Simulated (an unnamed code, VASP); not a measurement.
# TiAl: VASP beside the unnamed code, part 2 of 2

One calculation is typed for both programs; each brings its own data sets. How far apart do they land? Of the first pair: The two relaxations start from unlike cells of this crystal (the structure described is the unnamed code's start), so only their ends are compared.

VASP 6.6.1 and the unnamed code.

So far: The structure; the unnamed code: relaxation of cell and atoms, LDA, pair 1; VASP: relaxation of cell and atoms, LDA, pair 1; Side by side.

## Step 5: VASP: relaxation of cell and atoms, LDA, pair 2

Level of this step: LDA; plane waves and PAW (Ti_sv, Al) (VASP).

The relaxed volume is the usual yardstick between codes: in a stiff, nearly cubic crystal its relative difference is about their pressure difference at one cell divided by the bulk modulus. Its start cell is another than that of the pair before, and may be another structure of the material.

Contents of INCAR:

```
SYSTEM = TiAl
PREC = Accurate
ENCUT = 500
EDIFF = 1E-07
NELM = 120
ISMEAR = 0
SIGMA = 0.1
LREAL = .FALSE.
ALGO = Normal
GGA = CA
NBANDS = 13
LASPH = .TRUE.
LORBIT = 11
LWAVE = .FALSE.
LCHARG = .FALSE.
ISIF = 3
IBRION = 2
NSW = 80
EDIFFG = -0.005
GGA_COMPAT = .FALSE.
NELMIN = 4
KPAR = 2
```

Contents of POSCAR:

```
TiAl
1.0
    3.1240320000      0.0000000000      0.0000000000
    0.0000000000      3.1240320000      0.0000000000
    0.0000000000      0.0000000000      3.1240320000
Ti Al
1 1
Direct
    0.5000000000      0.5000000000      0.5000000000
    0.0000000000      0.0000000000      0.0000000000
```

Contents of KPOINTS:

```
Automatic mesh
0
Gamma
14 14 14
0 0 0
```

Potentials, in the order of the species: Ti_sv and Al (LDA family, release 64).

Command:

```bash
$ mpirun -np 2 vasp_std
```

Numbers of over 12 decimals in the logs are rounded to 6 here.

Output:

```text
[... set-up lines as in an earlier step ...]
 entering main loop
       N       E                     dE             d eps       ncg     rms          rms(c)
DAV:   1     0.105828625805E+03    0.10583E+03   -0.72237E+03  3136   0.114E+03
DAV:   2    -0.531002679460E+01   -0.11114E+03   -0.10739E+03  3190   0.318E+02
DAV:   3    -0.142321327476E+02   -0.89221E+01   -0.87071E+01  5355   0.797E+01
DAV:   4    -0.148412872619E+02   -0.60915E+00   -0.60713E+00  3917   0.159E+01
[...]
DAV:  12    -0.133050751655E+02    0.16379E-05   -0.81180E-06  3615   0.322E-02    0.102E-02
DAV:  13    -0.133050742091E+02    0.95643E-06   -0.21236E-06  4040   0.152E-02    0.276E-03
DAV:  14    -0.133050742320E+02   -0.22883E-07   -0.32444E-07  3587   0.574E-03
   1 F= -.13305074E+02 E0= -.13299114E+02  d E =-.133051E+02
[...]
N       E                     dE             d eps       ncg     rms          rms(c)
DAV:   1    -0.133063520258E+02   -0.12778E-02   -0.22491E-02  3395   0.211E+00    0.315E-01
[...]
DAV:   7    -0.133050846568E+02   -0.42127E-06   -0.11619E-06  3416   0.114E-02    0.173E-03
DAV:   8    -0.133050846482E+02    0.86056E-08   -0.89373E-08  2801   0.351E-03
   2 F= -.13305085E+02 E0= -.13299110E+02  d E =-.104162E-04
 trial-energy change:   -0.000010  1 .order   -0.000012   -0.000078    0.000055
 step:   0.5743(harm=  0.5867)  dis= 0.00000  next Energy=   -13.305096 (dE=-0.222E-04)
[...]
N       E                     dE             d eps       ncg     rms          rms(c)
DAV:   1    -0.133053249851E+02   -0.24033E-03   -0.40657E-03  3395   0.897E-01    0.133E-01
DAV:   2    -0.133051086851E+02    0.21630E-03   -0.10418E-03  3403   0.448E-01    0.308E-02
DAV:   3    -0.133050898232E+02    0.18862E-04   -0.86413E-05  3687   0.105E-01    0.821E-03
DAV:   4    -0.133050923921E+02   -0.25690E-05   -0.22323E-05  3989   0.293E-02    0.718E-03
DAV:   5    -0.133050959817E+02   -0.35896E-05   -0.44268E-06  4020   0.135E-02    0.235E-03
DAV:   6    -0.133050966638E+02   -0.68211E-06   -0.23303E-06  4561   0.628E-03    0.199E-03
DAV:   7    -0.133050967386E+02   -0.74780E-07   -0.21164E-07  3239   0.492E-03
   3 F= -.13305097E+02 E0= -.13299128E+02  d E =-.225067E-04
[...]
reached required accuracy - stopping structural energy minimisation
```

From OUTCAR (step 5):

```text
  Total       -0.0003803     -0.0003803     -0.0003803      0.0000000      0.0000000     -0.0000000
  in kB       -0.0199589     -0.0199589     -0.0199589      0.0000000      0.0000000     -0.0000000
  external PRESSURE =      -0.0199589 kB  Pullay stress =       0.0000000 kB

 POSITION                                       TOTAL-FORCE (eV/Angst)
 -----------------------------------------------------------------------------------
      1.56273      1.56273      1.56273         0.000000      0.000000      0.000000
      0.00000      0.00000      0.00000        -0.000000      0.000000      0.000000
 -----------------------------------------------------------------------------------
    total drift:                                0.000000     -0.000000     -0.000000

  FREE ENERGIE OF THE ION-ELECTRON SYSTEM (eV)
  ---------------------------------------------------
  free  energy   TOTEN  =       -13.3050967386 eV

  energy  without entropy=      -13.2931591717  energy(sigma->0) =      -13.29912796

[... 1 part as in an earlier step ...]

[... 3 further parts left out ...]
[key lines of the parts left out:]
E-fermi :   9.0759
```

## Step 6: unnamed code: relaxation of cell and atoms, LDA, pair 2

The same cell, functional (in two slightly different forms), mesh and smearing now go to the unnamed code, which takes its cutoff from its data sets.

The cell is taken from a series of runs on this material, whose earlier steps may have relaxed, scaled, displaced or heated it; both programs get it as it stands.

Contents of input.yaml:

```yaml
crystal:
  lattice:
    - [3.1240322098, 0.0, 0.0]
    - [0.0, 3.1240322098, 0.0]
    - [0.0, 0.0, 3.1240322098]
  atoms:
    - { symbol: Ti, position: [0.5, 0.5, 0.5] }
    - { symbol: Al, position: [0.0, 0.0, 0.0] }
kpoints:
  mp_grid: { grid: [14, 14, 14] }
hamiltonian:
  xc: lda
scf:
  occupations: { method: gaussian, width: 0.1 }
output:
  forces: true
  stress: true
  eigenvalues: true
relax:
  adjacent_minimum: "off"
  f_tol: 0.005
  max_steps: 80
  cell: { stress_tol: 0.05 }
```

Command:

```bash
$ dft run input.yaml --threads 4 --pin off --max-ram 7168MiB --backend cpu --events-out ev --progress --plain --runs-dir out
```

Output:

```text
[...]
Crystal: 2 atoms, lattice volume = 30.489 Å³
Basis set: ecut = 420 eV, 619 PW (Γ)
Bands: 12, of which v1, the nominal top of the filled ones, is band 8 counted from 1 (7 counted from 0)
Symmetry: 48 space group operations
[...]
k-points: 120 of 2744
[...]
k-point 119: bands = [... 4 lower, 8.6334, 8.6334, 8.6334, 12.7392, 14.8887, 14.8887, 15.0063, 15.0063]
--- Relaxed structure (1 steps of the walk, 1 accepted, 1 SCFs on fresh bases) ---
[...]
cell:  # Å, volume = 30.4892 Å³
    - [3.1240322098, 0.0, 0.0]
    - [0.0, 3.1240322098, 0.0]
    - [0.0, 0.0, 3.1240322098]
  atoms:
    - { symbol: Ti, position: [0.5, 0.5, 0.5] }
    - { symbol: Al, position: [0.0, 0.0, 0.0] }
[key lines of the parts left out:]
SCF converged after 7 iterations
Free energy (F): -2963.744712 eV
Fermi energy:    11.876946 eV
P = ⅓ Tr σ = 0.0379 GPa (0.379 kbar)
```

Run time: 1.6 s. Hardware: 4 threads of Arm Neoverse V2, shared host; peak memory 0.34 GiB.

## Step 7: Side by side

Compared:

```csv
quantity,unnamed code,VASP,difference
volume (Å³),30.49,30.53,-0.14 %
"edge a after relaxation, in the typed setting (Å)",3.124,3.126,-0.05 %
```

## Step 8: Outcome

* difference in volume (relaxation of cell and atoms, LDA, pair 1): -0.0077 %
* difference in volume (relaxation of cell and atoms, LDA, pair 2): -0.14 %

What this shows: The difference in volume is -0.14 % (relaxation of cell and atoms, LDA, pair 2), within the 1.2 % picked in this series as the mark of a large difference, as far as the stopping tolerances let one tell. Such differences can come from data sets, numerical settings and the points named under the comparisons, not from the functional's error against experiment.

[Lines on the potential files, build, host, timing and source positions are cut from VASP's logs without a mark.]

[Logs are printed without paths, hosts, clocks, repeated set-up lines and the standing remarks that a program may print on its own settings, such as how far it seeks lower states.]

[Hosts, paths, dates, database ids (printed as entryN), source tags and the programs' standing remarks are cut or masked in the printed files.]

[VASP runs that did not converge can be left out without a line of their own.]
